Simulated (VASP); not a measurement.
## WS₂ (2H layered): computed properties

The numbers are results of r2SCAN meta-GGA, VASP's PBE PAW potentials (set 64) (plane waves; VASP 6.6.1), not measurements.

- space group = P6_3/mmc (194)
- cell = a = 3.1826 Å, b = 3.1826 Å, c = 12.9224 Å, α = 90.00°, β = 90.00°, γ = 120.00°
- volume per atom = 18.89 Å³/atom
- band gap (over mesh and band path) = 1.36 eV
- smallest direct gap (over mesh and band path) = 1.87 eV
- band-edge character = indirect, Γ to K
- density = 7.26 g/cm³

Space group P6₃/mmc (No. 194); a = b = 3.183 Å, c = 12.922 Å, α = β = 90.00°, γ = 120.00°

```json
[
 {"atom": "W", "site": "2c", "symmetry": "-6m2", "x": "0.3333", "y": "0.6667", "z": "0.2500"},
 {"atom": "S", "site": "4f", "symmetry": "3m.", "x": "0.6667", "y": "0.3333", "z": "0.1293"}
]
```

Measured: a 3.153 Å at 300 K (computed value off by +0.9 %), c 12.323 Å at 300 K (computed value off by +4.9 %), as given by arXiv:1605.07067. No dispersion correction was added to r2SCAN, so the layers are bound too weakly and c comes out too long. The calculation is for a static lattice, while the measured a, c hold thermal and zero-point expansion, which hides part of the overestimate. Unless said otherwise, spin-orbit coupling is left out, though it shifts the bands of the heavy elements here.

The compound is WS2 in the 2H layered structure. It was relaxed first, which changed the volume by +7 %. Symmetry was kept, so distortions that lower it aren't found.
